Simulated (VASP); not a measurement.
# HfSiSe (P4/nmm) in VASP: notebook, part 2 of 2

VASP 6.6.1. Earlier steps stand in the parts before.

## Step 3: Single point, r2SCAN

This run uses another cell than the first one, of 18.27 Å³/atom.

POSCAR

```
HfSiSe
1.0
    3.6300000000      0.0000000000      0.0000000000
    0.0000000000      3.6300000000      0.0000000000
    0.0000000000      0.0000000000      8.3200000000
Hf Si Se
2 2 2
Direct
    0.0000000000      0.5000000000      0.2590000000
    0.5000000000      0.0000000000      0.7410000000
    0.0000000000      0.0000000000      0.0000000000
    0.5000000000      0.5000000000      0.0000000000
    0.0000000000      0.5000000000      0.6150000000
    0.5000000000      0.0000000000      0.3850000000
```

INCAR.step1

```
SYSTEM = HfSiSe
PREC = Accurate ; ENCUT = 520
ISMEAR = 0 ; SIGMA = 0.05
LREAL = .False. ; LASPH = .True.
NELM = 60 ; NBANDS = 29
GGA = PE ; ALGO = Normal
EDIFF = 1E-4 ; LWAVE = .True.
LCHARG = .False.
```

INCAR.step2

```
SYSTEM = HfSiSe
PREC = Accurate ; ENCUT = 520
EDIFF = 1E-7 ; ISMEAR = 0
SIGMA = 0.05 ; LREAL = .False.
LASPH = .True. ; NELM = 60
ALGO = Normal ; ISIF = 2
LWAVE = .False. ; LCHARG = .False.
METAGGA = R2SCAN ; LMIXTAU = .True.
NBANDS = 29 ; ISTART = 1
```

KPOINTS

```
regular mesh
0
Gamma
  8 8 4
  0 0 0
```

Potentials or basis: VASP PAW PBE potentials, release 64 (Hf_pv, Si, Se).

The run is started by

```sh
$ cat potpaw_PBE.64/Hf_pv/POTCAR potpaw_PBE.64/Si/POTCAR potpaw_PBE.64/Se/POTCAR > POTCAR
$ cp INCAR.step1 INCAR
$ mpirun -np 1 vasp_std > vasp.out
$ cp INCAR.step2 INCAR
$ mpirun -np 1 vasp_std > vasp.out
```

OUTCAR:

```text
SYSTEM = HfSiSe
   PREC = Accurate
   ENCUT = 520
   EDIFF = 1E-7
   ISMEAR = 0
   LREAL = .False.
   LASPH = .True.
   NELM = 60
   ISIF = 2
   METAGGA = R2SCAN
   ISTART = 1

 ion  position               nearest neighbor table
   1  0.000  0.500  0.259-   6 2.77   6 2.77   6 2.77   6 2.77   4 2.82   4 2.82   3 2.82   3 2.82
                             5 2.96
   2  0.500  0.000  0.741-   5 2.77   5 2.77   5 2.77   5 2.77   4 2.82   3 2.82   3 2.82   4 2.82
                             6 2.96
   3  0.000  0.000  0.000-   4 2.57   4 2.57   4 2.57   4 2.57   2 2.82   2 2.82   1 2.82   1 2.82

[... 982 lines left out ...]
  -------------------------------------------------------------------------------------
  Total       -1.6677897     -1.6677897     -2.1251277      0.0000000      0.0000000      0.0000000
  in kB      -24.3733544    -24.3733544    -31.0569667      0.0000000      0.0000000      0.0000000
  external PRESSURE =     -26.6012252 kB  Pullay stress =       0.0000000 kB

 VOLUME and BASIS-vectors are now :
 -----------------------------------------------------------------------------
  energy-cutoff  :      520.00
  volume of cell :      109.63
      direct lattice vectors                 reciprocal lattice vectors
     3.630000000  0.000000000  0.000000000     0.275482094  0.000000000  0.000000000
     0.000000000  3.630000000  0.000000000     0.000000000  0.275482094  0.000000000
     0.000000000  0.000000000  8.320000000     0.000000000  0.000000000  0.120192308

 POSITION                                       TOTAL-FORCE (eV/Angst)
 -----------------------------------------------------------------------------------
      0.00000      1.81500      2.15488         0.000000      0.000000     -0.402884
      1.81500      0.00000      6.16512        -0.000000     -0.000000      0.402884
      0.00000      0.00000      0.00000         0.000000      0.000000     -0.000000
      1.81500      1.81500      0.00000         0.000000     -0.000000     -0.000000
      0.00000      1.81500      5.11680         0.000000     -0.000000      0.596608
      1.81500      0.00000      3.20320         0.000000      0.000000     -0.596608
 -----------------------------------------------------------------------------------
    total drift:                               -0.000000      0.000000     -0.000000

  FREE ENERGIE OF THE ION-ELECTRON SYSTEM (eV)
  ---------------------------------------------------
  free  energy   TOTEN  =      -142.9900491653 eV

  energy  without entropy=     -142.9895578104  energy(sigma->0) =     -142.98980349
```

OUTCAR.step1:

```text
SYSTEM = HfSiSe
   PREC = Accurate
   ENCUT = 520
   ISMEAR = 0
   LREAL = .False.
   LASPH = .True.
[... 1012 lines left out ...]
      1.81500      1.81500      0.00000         0.000000      0.000000      0.000000
      0.00000      1.81500      5.11680         0.000000     -0.000000      0.428008
      1.81500      0.00000      3.20320         0.000000      0.000000     -0.428008
 -----------------------------------------------------------------------------------
    total drift:                                0.000000      0.000000     -0.000000

  FREE ENERGIE OF THE ION-ELECTRON SYSTEM (eV)
  ---------------------------------------------------
  free  energy   TOTEN  =       -43.6399538395 eV

  energy  without entropy=      -43.6392454679  energy(sigma->0) =      -43.63959965
```

OSZICAR.step1:

```text
N       E                     dE             d eps       ncg     rms          rms(c)
DAV:   1     0.161956436532E+03    0.16196E+03   -0.19603E+04  2618   0.124E+03
DAV:   2    -0.350604970145E+02   -0.19702E+03   -0.19008E+03  3165   0.277E+02
DAV:   3    -0.458635383693E+02   -0.10803E+02   -0.10704E+02  3407   0.482E+01
DAV:   4    -0.460026937455E+02   -0.13916E+00   -0.13890E+00  3396   0.628E+00
DAV:   5    -0.460042602281E+02   -0.15665E-02   -0.15661E-02  3361   0.653E-01    0.582E+01
DAV:   6    -0.436899306409E+02    0.23143E+01   -0.73678E+00  3156   0.100E+01    0.382E+01
DAV:   7    -0.437021409887E+02   -0.12210E-01   -0.15512E+00  3372   0.533E+00    0.580E+00
DAV:   8    -0.436434586858E+02    0.58682E-01   -0.46509E-01  3148   0.243E+00    0.136E+00
DAV:   9    -0.436417318774E+02    0.17268E-02   -0.66068E-02  3296   0.938E-01    0.487E-01
DAV:  10    -0.436398926112E+02    0.18393E-02   -0.72371E-03  3225   0.337E-01    0.144E-01
DAV:  11    -0.436399538395E+02   -0.61228E-04   -0.71219E-04  3023   0.114E-01
   1 F= -.43639954E+02 E0= -.43639600E+02  d E =-.708372E-03
```

It took 3.5 min on 1 thread of Intel Xeon 6975P-C (Granite Rapids), shared host; peak memory 0.31 GiB.

Results:

- Free energy: -142.9900 eV
- Pressure: -2.7 GPa
- Largest force: 0.597 eV/Å
- Band gap on the k mesh: zero (bands 20 and 21 overlap by 0.42 eV)

Forces in eV/Å, atoms in the order of the input:
```
Hf   0.000  0.000 -0.403
Hf   0.000  0.000  0.403
Si   0.000  0.000  0.000
Si   0.000  0.000  0.000
Se   0.000  0.000  0.597
Se   0.000  0.000 -0.597
```

Stress tensor (GPa, compression positive):
```
-2.44  0.00  0.00
 0.00 -2.44  0.00
 0.00  0.00 -3.11
```

Caveat: the PAW data sets were made with another functional, which shifts forces and pressure a little; spin-orbit coupling is left out, which moves the levels of the heavy elements.

## Step 4: Single point, r2SCAN

This run uses another cell than the first one, of 18.27 Å³/atom.

POSCAR is that of step 3.

INCAR.step1

```
PREC = Accurate
ENCUT = 520
ISMEAR = 0
SIGMA = 0.05
LREAL = F
LASPH = T
NELM = 60
NBANDS = 29
GGA = PE
ALGO = Normal
EDIFF = 1E-4
LWAVE = T
LCHARG = F
```

INCAR.step2

```
PREC = Accurate
ENCUT = 520
EDIFF = 1E-6
ISMEAR = 0
SIGMA = 0.05
LREAL = F
LASPH = T
NELM = 60
ALGO = Normal
ISIF = 2
LWAVE = F
LCHARG = F
METAGGA = R2SCAN
LMIXTAU = T
NBANDS = 29
ISTART = 1
```

KPOINTS

```
regular mesh
0
Gamma
  8 8 4
```

The run is started by

```sh
$ cat potpaw_PBE.64/Hf_pv/POTCAR potpaw_PBE.64/Si/POTCAR potpaw_PBE.64/Se/POTCAR > POTCAR
$ cp INCAR.step1 INCAR
$ mpirun -np 1 vasp_std > vasp.out
$ cp INCAR.step2 INCAR
$ mpirun -np 1 vasp_std > vasp.out
```

Wall time 3.1 min (1 thread of Intel Xeon 6975P-C (Granite Rapids), shared host); peak memory 0.32 GiB.

The run converged. Its results:

| Quantity | Value |
| --- | --- |
| Free energy | -142.9900 eV |
| Pressure | -2.7 GPa |
| Largest force | 0.597 eV/Å |
| Band gap on the k mesh | zero (bands 20 and 21 overlap by 0.42 eV) |

Forces on the atoms (eV/Å):
```
Hf   0.000  0.000 -0.403
Hf   0.000  0.000  0.403
Si   0.000  0.000  0.000
Si   0.000  0.000  0.000
Se   0.000  0.000  0.597
Se   0.000  0.000 -0.597
```

Stress tensor (GPa, compression positive):
```
-2.43  0.00  0.00
 0.00 -2.43  0.00
 0.00  0.00 -3.10
```

Levels at points of the mesh, in eV from the Fermi level:
```tsv
k point	band 17	band 18	band 19	band 20	band 21	band 22	band 23	band 24
(0.00, 0.00, 0.00)	-2.25	-2.01	-2.01	-1.44	-0.20	0.87	1.46	1.46
(0.50, 0.00, 0.00)	-2.51	-2.51	-0.86	-0.86	0.58	0.58	2.40	2.40
(0.50, 0.50, 0.00)	-4.24	-4.24	-2.54	-2.54	3.02	3.02	3.45	3.45
(0.00, 0.00, 0.50)	-3.03	-2.45	-1.93	-1.93	0.73	1.34	1.60	1.66
(0.50, 0.00, 0.50)	-2.11	-2.11	-0.62	-0.62	0.62	0.62	1.87	1.87
(0.50, 0.50, 0.50)	-4.03	-4.03	-2.55	-2.55	0.83	0.83	3.57	3.57
```

Caveat: the PAW data sets were made with another functional, which shifts forces and pressure a little; spin-orbit coupling is left out, which moves the levels of the heavy elements.
